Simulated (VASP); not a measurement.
# ZrTi2 (Cmmm) in VASP: electric field gradients with PBEsol

Aim: the electric field gradients of ZrTi2 with PBEsol.

Program: VASP 6.6.1. These are calculated values, not measurements. Logs are shortened: lines on timing, memory, paths and dates and some standing lists are left out, and cuts for length are marked.

### Step 1. The cell of the first run

Symmetry: Cmmm, No. 65, orthorhombic system. Conventional cell: a = 4.724 Å, b = 8.183 Å, c = 3.003 Å, α = 90.00°, β = 90.00°, γ = 90.00°. Within 4.0 Å of Zr (site symmetry mmm) lie 2 Zr at 3.00 Å and 12 Ti at 3.08 to 3.19 Å. Ti (site symmetry m2m) has 5 Ti at 2.56 to 3.00 Å and 6 Zr at 3.08 to 3.19 Å within 3.4 Å.

### Step 2. Electric field gradients, PBEsol (shortest bond scaled by 0.94)

Contents of INCAR:

```
  PREC = Accurate
  ENCUT = 520
  EDIFF = 1E-8
  ISMEAR = -1
  SIGMA = 0.05
  LREAL = F
  LASPH = T
  NELM = 80
  ALGO = Normal
  ISIF = 2
  LWAVE = F
  LCHARG = F
  GGA = PS
  LEFG = T
  NBANDS = 25
```

Contents of KPOINTS:

```
regular mesh
0
Gamma
  7 7 10
```

Contents of POSCAR:

```
ZrTi2
1.0
    4.7244142807      0.0000000000      0.0000000000
   -2.3622071403      4.0914627851      0.0000000000
    0.0000000000      0.0000000000      3.0034453200
Zr Ti
1 2
Direct
    0.0000000000      0.0000000000      0.0000000000
    0.6566666667      0.3133333333      0.5000000000
    0.3433333333      0.6866666667      0.5000000000
```

Potentials or basis: VASP PAW PBE potentials, release 64 (Zr_sv, Ti_sv).

Launch:

```
$ cat potpaw_PBE.64/Zr_sv/POTCAR potpaw_PBE.64/Ti_sv/POTCAR > POTCAR
$ mpirun -np 1 vasp_std > vasp.out
```

OUTCAR:

```text
PREC = Accurate
   ENCUT = 520
   EDIFF = 1E-8
   ISMEAR = -1
   LREAL = F
   LASPH = T
   NELM = 80
   ISIF = 2
   GGA = PS

 ion  position               nearest neighbor table
   1  0.000  0.000  0.000-   2 3.08   3 3.08   2 3.08   3 3.08   2 3.08   2 3.08   3 3.08   3 3.08
                             2 3.19   2 3.19   3 3.19   3 3.19
   2  0.657  0.313  0.500-   3 2.56   3 2.81   3 2.81   1 3.08   1 3.08   1 3.08   1 3.08   1 3.19
                             1 3.19
   3  0.343  0.687  0.500-   2 2.56   2 2.81   2 2.81   1 3.08   1 3.08   1 3.08   1 3.08   1 3.19
                             1 3.19

  LATTYP: Found a hexagonal cell.
 ALAT       =     4.7244142807
 C/A-ratio  =     0.6357286092

  Lattice vectors:

 A1 = (   4.7244142807,   0.0000000000,   0.0000000000)
 A2 = (  -2.3622071403,   4.0914627851,   0.0000000000)
 A3 = (   0.0000000000,   0.0000000000,   3.0034453200)

Analysis of symmetry for initial positions (statically):
=====================================================================
 Subroutine PRICEL returns:
 Original cell was already a primitive cell.

 Routine SETGRP: Setting up the symmetry group for a
 hexagonal supercell.

 Subroutine GETGRP returns: Found  8 space group operations
 (whereof  8 operations were pure point group operations)
 out of a pool of 24 trial point group operations.

The static configuration has the point symmetry D_2h.

Analysis of symmetry for dynamics (positions and initial velocities):
=====================================================================
 Subroutine PRICEL returns:
 Original cell was already a primitive cell.

 Routine SETGRP: Setting up the symmetry group for a
 hexagonal supercell.

 Subroutine GETGRP returns: Found  8 space group operations
 (whereof  8 operations were pure point group operations)
 out of a pool of 24 trial point group operations.

The dynamic configuration has the point symmetry D_2h.

 Subroutine INISYM returns: Found  8 space group operations
 (whereof  8 operations are pure point group operations),
 and found     1 'primitive' translations

----------------------------------------------------------------------------------------

                                     Primitive cell

  volume of cell :      58.0559

  direct lattice vectors                    reciprocal lattice vectors
     4.724414281  0.000000000  0.000000000     0.211666450  0.122205682  0.000000000
    -2.362207140  4.091462785  0.000000000     0.000000000  0.244411364  0.000000000
     0.000000000  0.000000000  3.003445320     0.000000000  0.000000000  0.332950959

  length of vectors
     4.724414281  4.724414281  3.003445320     0.244411364  0.244411364  0.332950959

  position of ions in fractional coordinates (direct lattice)
     0.000000000  0.000000000  0.000000000
     0.656666667  0.313333333  0.500000000
     0.343333333  0.686666667  0.500000000

  ion indices of the primitive-cell ions
   primitive index   ion index
                 1           1
                 2           2
                 3           3

----------------------------------------------------------------------------------------

 KPOINTS: regular mesh

Automatic generation of k-mesh.
 Grid dimensions read from file:
 generate k-points for:    7    7   10

 Generating k-lattice:

  Cartesian coordinates                     Fractional coordinates (reciprocal lattice)
     0.030238064  0.017457955  0.000000000     0.142857143  0.000000000  0.000000000
     0.000000000  0.034915909  0.000000000     0.000000000  0.142857143  0.000000000
     0.000000000  0.000000000  0.033295096     0.000000000  0.000000000  0.100000000

  Length of vectors
     0.034915909  0.034915909  0.033295096

  Shift w.r.t. Gamma in fractional coordinates (k-lattice)
     0.000000000  0.000000000  0.000000000

 Subroutine IBZKPT returns following result:
 ===========================================

 Found     96 irreducible k-points:

 Following reciprocal coordinates:
            Coordinates               Weight
  0.000000  0.000000  0.000000      1.000000
  0.142857  0.000000  0.000000      4.000000
  0.000000  0.142857  0.000000      2.000000
  0.285714  0.000000  0.000000      4.000000
  0.000000  0.285714  0.000000      2.000000
  0.428571  0.000000  0.000000      4.000000
[... 16 lines left out ...]
  0.000000  0.428571  0.100000      4.000000
  0.142857  0.142857  0.100000      8.000000
 [... further k-points ...]
   k-points           NKPTS =     96   k-points in BZ     NKDIM =     96   number of bands    NBANDS=     25
   number of dos      NEDOS =    301   number of ions     NIONS =      3
   total plane-waves  NPLWV =  31104
   dimension x,y,z NGX =    36 NGY =   36 NGZ =   24
   dimension x,y,z NGXF=    72 NGYF=   72 NGZF=   48
   ions per type =               1   2
   NGX,Y,Z   is equivalent  to a cutoff of  12.67, 12.67, 13.28 a.u.
   NGXF,Y,Z  is equivalent  to a cutoff of  25.34, 25.34, 26.57 a.u.
 SYSTEM =  unknown system
   PREC   = accura    normal or accurate (medium, high low for compatibility)
   ISTART =      0    job   : 0-new  1-cont  2-samecut
   ICHARG =      2    charge: 1-file 2-atom 10-const
   ISPIN  =      1    spin polarized calculation?
   LNONCOLLINEAR =      F non collinear calculations
   LSORBIT =      F    spin-orbit coupling
   LASPH  =      T    aspherical Exc in radial PAW
   ENCUT  =  520.0 eV  38.22 Ry    6.18 a.u.   8.78  8.78  5.58*2*pi/ulx,y,z
   NELM   =     80;   NELMIN=  2; NELMDL= -5     # of ELM steps
   EDIFF  = 0.1E-07   stopping-criterion for ELM
   LREAL  =      F    real-space projection
   EDIFFG = 0.1E-06   stopping-criterion for IOM
   NSW    =      0    number of steps for IOM
   IBRION =     -1    ionic relax: 0-MD 1-quasi-New 2-CG
   NFREE  =      0    steps in history (QN), initial steepest desc. (CG)
   ISIF   =      2    stress and relaxation
   ISYM   =      2    0-nonsym 1-usesym 2-fastsym
   POTIM  = 0.5000    time-step for ionic-motion
   TEBEG  =    0.0;   TEEND  =   0.0 temperature during run
   PSTRESS=    0.0 pullay stress
   NELECT =      36.0000    total number of electrons
   NUPDOWN=      -1.0000    fix difference up-down
   EMIN   =  10.00;   EMAX   =-10.00  energy-range for DOS
   EFERMI =   0.00;   METHOD = LEGACY
   ISMEAR =    -1;   SIGMA  =   0.05  broadening in eV -4-tet -1-fermi 0-gaus
   EFERMI_NEDOS =   21; number of points for ismear=-14 and -15
   IALGO  =     38    algorithm
   IMIX   =      4    mixing-type and parameters
     AMIX     =   0.40;   BMIX     =  1.00
     AMIX_MAG =   1.60;   BMIX_MAG =  1.00
  volume/ion in A,a.u.               =      19.35       130.59
  Fermi-wavevector in a.u.,A,eV,Ry     =   1.396026  2.638107 26.516246  1.948889
  Thomas-Fermi vector in A             =   2.519421
   LORBIT       =      0    0 simple, 1 ext, 2 COOP (PROOUT), +10 PAW based schemes
   GGA     = PS    functional components
   LHFCALC =     F    Hartree Fock is set to
   AEXX    =    0.0000 exact exchange contribution
   IVDW    =     0    specifies the selected vdW correction
   LEPSILON=     F    determine dielectric tensor
   LRPA    =     F    only Hartree local field effects (RPA)
 non-spin polarized calculation
  energy-cutoff  :      520.00
  volume of cell :       58.06
 maximum number of plane-waves:      1577
   NGX = 17   NGY = 17   NGZ = 11

 number of electron      35.9999994 magnetization

 Free energy of the ion-electron system (eV)
  ---------------------------------------------------
  ext. energy  EPLUGINS =         0.00000000
  ---------------------------------------------------
  free energy    TOTEN  =       -25.63246502 eV

  energy without entropy =      -25.60870187  energy(sigma->0) =      -25.62058344

 E-fermi :   8.3756     XC(G=0): -11.4492

 val. band max:        8.3700879030   @ k =   0.4286   0.1429   0.2000
 cond. band min:       8.3800161363   @ k =   0.2857   0.2857   0.2000
 fundamental gap:      0.0099282333
 Fermi energy:         8.3755877662

 k-point     1 :       0.0000    0.0000    0.0000
  band No.  band energies     occupation
      1     -48.1585      2.00000
      2     -48.0151      2.00000
      3     -40.0743      2.00000
      4     -24.7342      2.00000
      5     -24.5818      2.00000
      6     -24.3952      2.00000
[... 17 lines left out ...]
     24      10.0397      0.00000
     25      10.0613      0.00000

 k-point     2 :       0.1429    0.0000    0.0000
  band No.  band energies     occupation
      1     -48.1539      2.00000
      2     -48.0198      2.00000
      3     -40.0745      2.00000
      4     -24.7342      2.00000
      5     -24.5778      2.00000
      6     -24.3915      2.00000
[... 17 lines left out ...]
     24      10.0790      0.00000
     25      10.4060      0.00000

 k-point     3 :       0.0000    0.1429    0.0000
  band No.  band energies     occupation
      1     -48.1517      2.00000
      2     -48.0221      2.00000
      3     -40.0744      2.00000
      4     -24.7189      2.00000
      5     -24.5995      2.00000
      6     -24.3900      2.00000
[... 17 lines left out ...]
     24       9.9423      0.00000
     25      10.4794      0.00000

 k-point     4 :       0.2857    0.0000    0.0000
  band No.  band energies     occupation
      1     -48.1421      2.00000
      2     -48.0317      2.00000
      3     -40.0749      2.00000
      4     -24.7354      2.00000
      5     -24.5605      2.00000
      6     -24.3822      2.00000
[... 17 lines left out ...]
     24      10.5914      0.00000
     25      10.6986      0.00000
[... 477 lines left out ...]
 k-point    22 :       0.4286    0.0000    0.1000
  band No.  band energies     occupation
      1     -48.1276      2.00000
      2     -48.0409      2.00000
      3     -40.0659      2.00000
      4     -24.7338      2.00000
      5     -24.5315      2.00000
      6     -24.3998      2.00000
[... 17 lines left out ...]
     24      10.4045      0.00000
     25      11.0819      0.00000

 k-point    23 :       0.0000    0.4286    0.1000
  band No.  band energies     occupation
      1     -48.1038      2.00000
      2     -48.0651      2.00000
      3     -40.0656      2.00000
      4     -24.6515      2.00000
      5     -24.6360      2.00000
      6     -24.3812      2.00000
[... 17 lines left out ...]
     24      10.5613      0.00000
     25      11.0635      0.00000

 k-point    24 :       0.1429    0.1429    0.1000
  band No.  band energies     occupation
      1     -48.1386      2.00000
      2     -48.0299      2.00000
      3     -40.0654      2.00000
      4     -24.7072      2.00000
      5     -24.5973      2.00000
      6     -24.4086      2.00000
[... 17 lines left out ...]
     24      10.2387      0.00000
     25      10.8646      0.00000

 [... further k-points ...]

------------------------ aborting loop because EDIFF is reached ----------------------------------------

  FORCE on cell =-STRESS in cart. coord.  units (eV):
  Direction    XX          YY          ZZ          XY          YZ          ZX
  --------------------------------------------------------------------------------------
  -------------------------------------------------------------------------------------
  Total       -1.2529626     -1.6579805     -1.0961905     -0.0000000      0.0000000      0.0000000
  in kB      -34.5781998    -45.7555408    -30.2517369     -0.0000000      0.0000000      0.0000000
  external PRESSURE =     -36.8618258 kB  Pullay stress =       0.0000000 kB

 VOLUME and BASIS-vectors are now :
 -----------------------------------------------------------------------------
  energy-cutoff  :      520.00
  volume of cell :       58.06
      direct lattice vectors                 reciprocal lattice vectors
     4.724414281  0.000000000  0.000000000     0.211666450  0.122205682  0.000000000
    -2.362207140  4.091462785  0.000000000     0.000000000  0.244411364  0.000000000
     0.000000000  0.000000000  3.003445320     0.000000000  0.000000000  0.332950959

 POSITION                                       TOTAL-FORCE (eV/Angst)
 -----------------------------------------------------------------------------------
      0.00000      0.00000      0.00000        -0.000000      0.000000      0.000000
      2.36221      1.28199      1.50172         0.000000      0.517075      0.000000
     -0.00000      2.80947      1.50172        -0.000000     -0.517075     -0.000000
 -----------------------------------------------------------------------------------
    total drift:                               -0.000000      0.000000     -0.000000

  FREE ENERGIE OF THE ION-ELECTRON SYSTEM (eV)
  ---------------------------------------------------
  free  energy   TOTEN  =       -25.6324650164 eV

  energy  without entropy=      -25.6087018716  energy(sigma->0) =      -25.62058344

 Electric field gradients (V/A^2)
---------------------------------------------------------------------
 ion       V_xx      V_yy      V_zz      V_xy      V_xz      V_yz
---------------------------------------------------------------------
   1      -1.605    17.620   -16.015     0.000     0.000     0.000
   2       0.363     7.936    -8.299     0.001    -0.000    -0.000
   3       0.363     7.936    -8.299     0.001     0.000     0.000
---------------------------------------------------------------------

 Electric field gradients after diagonalization (V/A^2)
 (convention: |V_zz| > |V_xx| > |V_yy|)
----------------------------------------------------------------------
 ion       V_xx      V_yy      V_zz     asymmetry (V_yy - V_xx)/ V_zz
----------------------------------------------------------------------
   1     -16.015    -1.605    17.620       0.818
   2       7.936     0.363    -8.299       0.913
   3       7.936     0.363    -8.299       0.913
----------------------------------------------------------------------

           NMR quadrupolar parameters

 Cq : quadrupolar parameter    Cq=e*Q*V_zz/h
 eta: asymmetry parameters     (V_yy - V_xx)/ V_zz
 Q  : nuclear electric quadrupole moment in mb (millibarn)
----------------------------------------------------------------------
 ion       Cq(MHz)       eta       Q (mb)
----------------------------------------------------------------------
   1       0.043       0.818       1.000
   2      -0.020       0.913       1.000
   3      -0.020       0.913       1.000
----------------------------------------------------------------------
```

Wall time 6.4 min (1 thread of Intel Xeon 8259CL, shared host); peak memory 0.24 GiB.

What came out:

```
Free energy                             : -25.6325 eV
Pressure                                : -3.7 GPa
Largest force                           : 0.517 eV/Å
Band gap on the k mesh                  : zero (bands 18 and 19 overlap by 0.45 eV)
Largest electric field gradient by atom : Zr +17.6; Ti -8.3 V/Å²
```

Forces in eV/Å, atoms in the order of the input:
```
Zr   0.000  0.000  0.000
Ti   0.000  0.517  0.000
Ti   0.000 -0.517  0.000
```

Stress tensor (GPa, compression positive):
```
-3.46  0.00  0.00
 0.00 -4.58  0.00
 0.00  0.00 -3.03
```

Electric field gradients, principal values (V/Å²):
| atom | least | middle | greatest (by size) |
| --- | --- | --- | --- |
| 1 Zr | -1.605 | -16.015 | 17.620 |
| 2 Ti | 0.363 | 7.936 | -8.299 |
| 3 Ti | 0.363 | 7.936 | -8.299 |

Caveat: the cell differs from its parent crystal (shortest bond scaled by 0.94); the cell stands under tension; without QUAD_EFG the Cq values of the log hold for a quadrupole moment of 1 mb, not for the nuclei; the PAW data sets were made with another functional, which shifts forces and pressure a little.
